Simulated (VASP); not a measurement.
# AlN (F-43m) in VASP: notebook

The runs below take AlN through single point, with HSE06, PBE0.

All numbers are computed with VASP 6.6.1; they aren't measurements. Logs are shortened: lines on timing, memory, paths and dates and some standing lists are left out, and cuts for length are marked.

## (1) The cell of the first run

The structure is cubic, space group F-43m (No. 216). Conventional cell: a = 4.368 Å, b = 4.368 Å, c = 4.368 Å, α = 90.00°, β = 90.00°, γ = 90.00°. Al (site symmetry -43m) has 4 N at 1.89 Å within 2.5 Å. N (site symmetry -43m) has 4 Al at 1.89 Å within 2.5 Å.

## (2) Single point, HSE06

POSCAR

```
AlN
1.0
    0.0000000000      2.1839935596      2.1839935596
    2.1839935596      0.0000000000      2.1839935596
    2.1839935596      2.1839935596      0.0000000000
Al N
1 1
Direct
    0.0000000000      0.0000000000      0.0000000000
    0.7500000000      0.7500000000      0.7500000000
```

INCAR.step1

```
SYSTEM = AlN
PREC = Accurate ; ENCUT = 520
EDIFF = 1E-5 ; ISMEAR = 0
SIGMA = 0.01 ; LREAL = .False.
LASPH = .True. ; NELM = 60
ALGO = Normal ; ISIF = 2
LWAVE = .True. ; GGA = PE
NBANDS = 11 ; LUSENCCL = .False.
```

INCAR.step2

```
SYSTEM = AlN
PREC = Accurate ; ENCUT = 520
EDIFF = 1E-6 ; ISMEAR = 0
SIGMA = 0.01 ; LREAL = .False.
LASPH = .True. ; NELM = 60
ALGO = Normal ; ISIF = 2
LWAVE = .False. ; LCHARG = .True.
GGA = PE ; LHFCALC = .True.
HFSCREEN = 0.2079 ; PRECFOCK = Normal
LELF = .True. ; LVHAR = .True.
ISTART = 1 ; NBANDS = 11
LUSENCCL = .False.
```

KPOINTS

```
Automatic mesh
0
Gamma
  6 6 6
  0 0 0
```

Potentials or basis: VASP PAW PBE potentials, release 64 (Al, N).

Launch:

```console
cat potpaw_PBE.64/Al/POTCAR potpaw_PBE.64/N/POTCAR > POTCAR
cp INCAR.step1 INCAR
mpirun -np 1 vasp_std > vasp.out
cp INCAR.step2 INCAR
mpirun -np 1 vasp_std > vasp.out
```

OUTCAR:

```text
SYSTEM = AlN
   PREC = Accurate
   ENCUT = 520
   EDIFF = 1E-6
   ISMEAR = 0
   LREAL = .False.
   LASPH = .True.
   NELM = 60
   ISIF = 2
   GGA = PE
   LHFCALC = .True.
   HFSCREEN = 0.2079
   PRECFOCK = Normal
   ISTART = 1

 ion  position               nearest neighbor table
   1  0.000  0.000  0.000-   2 1.89   2 1.89   2 1.89   2 1.89
   2  0.750  0.750  0.750-   1 1.89   1 1.89   1 1.89   1 1.89

  LATTYP: Found a face centered cubic cell.
 ALAT       =     4.3679871192

  Lattice vectors:

 A1 = (   0.0000000000,   2.1839935596,   2.1839935596)
 A2 = (   2.1839935596,   0.0000000000,   2.1839935596)
 A3 = (   2.1839935596,   2.1839935596,   0.0000000000)

Analysis of symmetry for initial positions (statically):
=====================================================================
 Subroutine PRICEL returns:
 Original cell was already a primitive cell.

 Routine SETGRP: Setting up the symmetry group for a
 face centered cubic supercell.

 Subroutine GETGRP returns: Found 24 space group operations
 (whereof 24 operations were pure point group operations)
 out of a pool of 48 trial point group operations.

The static configuration has the point symmetry T_d .

Analysis of symmetry for dynamics (positions and initial velocities):
=====================================================================
 Subroutine PRICEL returns:
 Original cell was already a primitive cell.

 Routine SETGRP: Setting up the symmetry group for a
 face centered cubic supercell.

 Subroutine GETGRP returns: Found 24 space group operations
 (whereof 24 operations were pure point group operations)
 out of a pool of 48 trial point group operations.

The dynamic configuration has the point symmetry T_d .

 Subroutine INISYM returns: Found 24 space group operations
 (whereof 24 operations are pure point group operations),
 and found     1 'primitive' translations

----------------------------------------------------------------------------------------

                                     Primitive cell

  volume of cell :      20.8345

  direct lattice vectors                    reciprocal lattice vectors
     0.000000000  2.183993560  2.183993560    -0.228938404  0.228938404  0.228938404
     2.183993560  0.000000000  2.183993560     0.228938404 -0.228938404  0.228938404
     2.183993560  2.183993560  0.000000000     0.228938404  0.228938404 -0.228938404

  length of vectors
     3.088633312  3.088633312  3.088633312     0.396532948  0.396532948  0.396532948

  position of ions in fractional coordinates (direct lattice)
     0.000000000  0.000000000  0.000000000
     0.750000000  0.750000000  0.750000000

  ion indices of the primitive-cell ions
   primitive index   ion index
                 1           1
                 2           2

----------------------------------------------------------------------------------------

 KPOINTS: Automatic mesh

Automatic generation of k-mesh.
 Grid dimensions read from file:
 generate k-points for:    6    6    6

 Generating k-lattice:

  Cartesian coordinates                     Fractional coordinates (reciprocal lattice)
    -0.038156401  0.038156401  0.038156401     0.166666667  0.000000000  0.000000000
     0.038156401 -0.038156401  0.038156401     0.000000000  0.166666667  0.000000000
     0.038156401  0.038156401 -0.038156401     0.000000000  0.000000000  0.166666667

  Length of vectors
     0.066088825  0.066088825  0.066088825

  Shift w.r.t. Gamma in fractional coordinates (k-lattice)
     0.000000000  0.000000000  0.000000000

 Subroutine IBZKPT returns following result:
 ===========================================

 Found     16 irreducible k-points:

 Following reciprocal coordinates:
            Coordinates               Weight
  0.000000  0.000000  0.000000      1.000000
  0.166667  0.000000  0.000000      8.000000
  0.333333  0.000000  0.000000      8.000000
  0.500000  0.000000  0.000000      4.000000
  0.166667  0.166667  0.000000      6.000000
  0.333333  0.166667  0.000000     24.000000
[... 8 lines left out ...]
 -0.333333  0.333333  0.166667     24.000000
 -0.333333  0.500000  0.166667     12.000000
   k-points           NKPTS =     16   k-points in BZ     NKDIM =    216   number of bands    NBANDS=     11
   number of dos      NEDOS =    301   number of ions     NIONS =      2
   total plane-waves  NPLWV =  13824
   dimension x,y,z NGX =    24 NGY =   24 NGZ =   24
   dimension x,y,z NGXF=    48 NGYF=   48 NGZF=   48
   ions per type =               1   1
   NGX,Y,Z   is equivalent  to a cutoff of  12.92, 12.92, 12.92 a.u.
   NGXF,Y,Z  is equivalent  to a cutoff of  25.84, 25.84, 25.84 a.u.
 SYSTEM =  AlN
   PREC   = accura    normal or accurate (medium, high low for compatibility)
   ISTART =      1    job   : 0-new  1-cont  2-samecut
   ICHARG =      0    charge: 1-file 2-atom 10-const
   ISPIN  =      1    spin polarized calculation?
   LNONCOLLINEAR =      F non collinear calculations
   LSORBIT =      F    spin-orbit coupling
   LASPH  =      T    aspherical Exc in radial PAW
   ENCUT  =  520.0 eV  38.22 Ry    6.18 a.u.   5.74  5.74  5.74*2*pi/ulx,y,z
   NELM   =     60;   NELMIN=  2; NELMDL=  0     # of ELM steps
   EDIFF  = 0.1E-05   stopping-criterion for ELM
   LREAL  =      F    real-space projection
   EDIFFG = 0.1E-04   stopping-criterion for IOM
   NSW    =      0    number of steps for IOM
   IBRION =     -1    ionic relax: 0-MD 1-quasi-New 2-CG
   NFREE  =      0    steps in history (QN), initial steepest desc. (CG)
   ISIF   =      2    stress and relaxation
   ISYM   =      3    0-nonsym 1-usesym 2-fastsym
   POTIM  = 0.5000    time-step for ionic-motion
   TEBEG  =    0.0;   TEEND  =   0.0 temperature during run
   PSTRESS=    0.0 pullay stress
   NELECT =       8.0000    total number of electrons
   NUPDOWN=      -1.0000    fix difference up-down
   EMIN   =  10.00;   EMAX   =-10.00  energy-range for DOS
   EFERMI =   0.00;   METHOD = LEGACY
   ISMEAR =     0;   SIGMA  =   0.01  broadening in eV -4-tet -1-fermi 0-gaus
   EFERMI_NEDOS =   21; number of points for ismear=-14 and -15
   IALGO  =     38    algorithm
   IMIX   =      1    mixing-type and parameters
     AMIX     =   0.40;   BMIX     =  1.00
     AMIX_MAG =   1.60;   BMIX_MAG =  1.00
  volume/ion in A,a.u.               =      10.42        70.30
  Fermi-wavevector in a.u.,A,eV,Ry     =   1.189899  2.248583 19.263943  1.415860
  Thomas-Fermi vector in A             =   2.325996
   LORBIT       =      0    0 simple, 1 ext, 2 COOP (PROOUT), +10 PAW based schemes
   GGA     = PE    functional components
   LHFCALC =     T    Hartree Fock is set to
   PRECFOCK=normal    Normal, Fast or Accurate (Low or Medium for compatibility)
   ENCUT4O =  -1.0   cutoff for four orbital integrals eV
   NKREDX  =     1    reduce k-point grid by
   NKREDY  =     1    reduce k-point grid by
   NKREDZ  =     1    reduce k-point grid by
   AEXX    =    0.2500 exact exchange contribution
   HFSCREEN=    0.2079 screening length (either q_TF or 0.3 A-1)
   HFSCREENC=   0.2079 screening length for correlation (either q_TF or 0.3 A-1)
   ENCUTFOCK=  -1.0 apply spherical cutoff to Coloumb kernel
   IVDW    =     0    specifies the selected vdW correction
   LEPSILON=     F    determine dielectric tensor
   LRPA    =     F    only Hartree local field effects (RPA)
 non-spin polarized calculation
 Gauss-broadening in eV      SIGMA  =   0.01
  energy-cutoff  :      520.00
  volume of cell :       20.83
 maximum number of plane-waves:       568
  NGX = 18; NGY = 18; NGZ = 18

 number of electron       8.0000000 magnetization

 Free energy of the ion-electron system (eV)
  ---------------------------------------------------
  ext. energy  EPLUGINS =         0.00000000
  ---------------------------------------------------
  free energy    TOTEN  =       -17.39491681 eV

  energy without entropy =      -17.39491681  energy(sigma->0) =      -17.39491681

 E-fermi :   5.2039     XC(G=0):  -9.0137

 val. band max:        5.0457494930   @ k =   0.0000   0.0000   0.0000
 cond. band min:       9.5994680391   @ k =   0.5000   0.5000   0.0000
 fundamental gap:      4.5537185461
 Fermi energy:         5.2038583275

 k-point     1 :       0.0000    0.0000    0.0000
  band No.  band energies     occupation
      1     -11.4309      2.00000
      2       5.0457      2.00000
      3       5.0457      2.00000
      4       5.0457      2.00000
      5      10.5974      0.00000
      6      19.2853      0.00000
      7      19.2853      0.00000
      8      19.2853      0.00000
      9      24.6413      0.00000
     10      24.6413      0.00000
     11      26.0349      0.00000

 k-point     2 :       0.1667    0.0000    0.0000
  band No.  band energies     occupation
      1     -11.0048      2.00000
      2       3.0774      2.00000
      3       4.8991      2.00000
      4       4.8991      2.00000
      5      12.0853      0.00000
      6      18.3827      0.00000
      7      19.4800      0.00000
      8      19.4800      0.00000
      9      22.7213      0.00000
     10      22.7213      0.00000
     11      24.4825      0.00000

 k-point     3 :       0.3333    0.0000    0.0000
  band No.  band energies     occupation
      1      -9.9516      2.00000
      2       0.1210      2.00000
      3       4.6328      2.00000
      4       4.6328      2.00000
      5      13.5614      0.00000
      6      17.1883      0.00000
      7      18.4209      0.00000
      8      18.4209      0.00000
      9      24.2065      0.00000
     10      24.4932      0.00000
     11      24.4932      0.00000
[... 155 lines left out ...]
 k-point    15 :      -0.3333    0.3333    0.1667
  band No.  band energies     occupation
      1      -8.7143      2.00000
      2       0.0377      2.00000
      3       1.8586      2.00000
      4       3.2663      2.00000
      5      12.9758      0.00000
      6      16.7606      0.00000
      7      18.9480      0.00000
      8      20.0131      0.00000
      9      23.8393      0.00000
     10      25.6325      0.00000
     11      31.1917      0.00000

 k-point    16 :      -0.3333    0.5000    0.1667
  band No.  band energies     occupation
      1      -8.5229      2.00000
      2       0.3537      2.00000
      3       2.0186      2.00000
      4       2.3696      2.00000
      5      11.6329      0.00000
      6      16.9647      0.00000
      7      19.8497      0.00000
      8      20.0832      0.00000
      9      23.7039      0.00000
     10      27.3035      0.00000
     11      31.9358      0.00000

------------------------ aborting loop because EDIFF is reached ----------------------------------------

  FORCE on cell =-STRESS in cart. coord.  units (eV):
  Direction    XX          YY          ZZ          XY          YZ          ZX
  --------------------------------------------------------------------------------------
  -------------------------------------------------------------------------------------
  Total       -0.0716967     -0.0716967     -0.0716967      0.0000000     -0.0000000      0.0000000
  in kB       -5.5134771     -5.5134771     -5.5134771      0.0000000     -0.0000000      0.0000000
  external PRESSURE =      -5.5134771 kB  Pullay stress =       0.0000000 kB

 VOLUME and BASIS-vectors are now :
 -----------------------------------------------------------------------------
  energy-cutoff  :      520.00
  volume of cell :       20.83
      direct lattice vectors                 reciprocal lattice vectors
     0.000000000  2.183993560  2.183993560    -0.228938404  0.228938404  0.228938404
     2.183993560  0.000000000  2.183993560     0.228938404 -0.228938404  0.228938404
     2.183993560  2.183993560  0.000000000     0.228938404  0.228938404 -0.228938404

 POSITION                                       TOTAL-FORCE (eV/Angst)
 -----------------------------------------------------------------------------------
      0.00000      0.00000      0.00000         0.000000      0.000000      0.000000
      3.27599      3.27599      3.27599        -0.000000     -0.000000     -0.000000
 -----------------------------------------------------------------------------------
    total drift:                               -0.000000      0.000000     -0.000000

  FREE ENERGIE OF THE ION-ELECTRON SYSTEM (eV)
  ---------------------------------------------------
  free  energy   TOTEN  =       -17.3949168094 eV

  energy  without entropy=      -17.3949168094  energy(sigma->0) =      -17.39491681
```

It used 300 s of CPU time on 1 × NVIDIA H100 80GB with 1 thread of AMD EPYC 7R13 Processor (Zen 3), with other jobs on the host.

What came out:

- Free energy: -17.3949 eV
- Pressure: -0.6 GPa
- Band gap on the k mesh: 4.55 eV, indirect (least direct gap 5.55 eV)

Caveat: the PAW data sets were made with another functional, which shifts forces and pressure a little. A k mesh can miss the band edges.

## (3) Single point, PBE0

POSCAR is that of step 2.

INCAR.step1

```
SYSTEM = AlN
PREC = Accurate
ENCUT = 520
EDIFF = 1E-5
ISMEAR = 0
SIGMA = 0.01
LREAL = .FALSE.
LASPH = .TRUE.
NELM = 100
ALGO = Normal
ISIF = 2
LWAVE = .TRUE.
LCHARG = .FALSE.
NBANDS = 11
GGA = PE
LUSENCCL = .FALSE.
```

INCAR.step2

```
SYSTEM = AlN
PREC = Accurate
ENCUT = 520
EDIFF = 1E-7
ISMEAR = 0
SIGMA = 0.01
LREAL = .FALSE.
LASPH = .TRUE.
NELM = 100
ALGO = Normal
ISIF = 2
LWAVE = .FALSE.
LCHARG = .FALSE.
GGA = PE
LHFCALC = .TRUE.
AEXX = 0.25
PRECFOCK = Normal
NBANDS = 11
ISTART = 1
LUSENCCL = .FALSE.
```

KPOINTS

```
Automatic mesh
0
G
  6 6 6
  0 0 0
```

Potentials or basis: VASP PAW PBE potentials, release 64 (Al, N).

Launch:

```console
cat potpaw_PBE.64/Al/POTCAR potpaw_PBE.64/N/POTCAR > POTCAR
cp INCAR.step1 INCAR
mpirun -np 1 vasp_std > vasp.out
cp INCAR.step2 INCAR
mpirun -np 1 vasp_std > vasp.out
```

Run time: 11 min. Hardware: 1 × NVIDIA H100 80GB with 1 thread of AMD EPYC 7R13 (Zen 3), shared host; peak memory 1.2 GiB.

Results (log left out):

| Property | Result |
| --- | --- |
| Free energy | -18.3220 eV |
| Pressure | -0.6 GPa |
| Band gap on the k mesh | 5.31 eV, indirect (least direct gap 6.30 eV) |

Levels at points of the mesh, in eV from the valence-band top:
```csv
k point,band 2,band 3,band 4,band 5,band 6,band 7
"(0.00, 0.00, 0.00)",0.00,0.00,0.00,6.30,15.03,15.03
"(0.50, 0.00, 0.00)",-6.39,-0.54,-0.54,9.64,12.42,13.54
"(0.50, 0.50, 0.00)",-5.36,-1.96,-1.96,5.31,10.85,16.90
```

Caveat: the PAW data sets were made with another functional, which shifts forces and pressure a little.
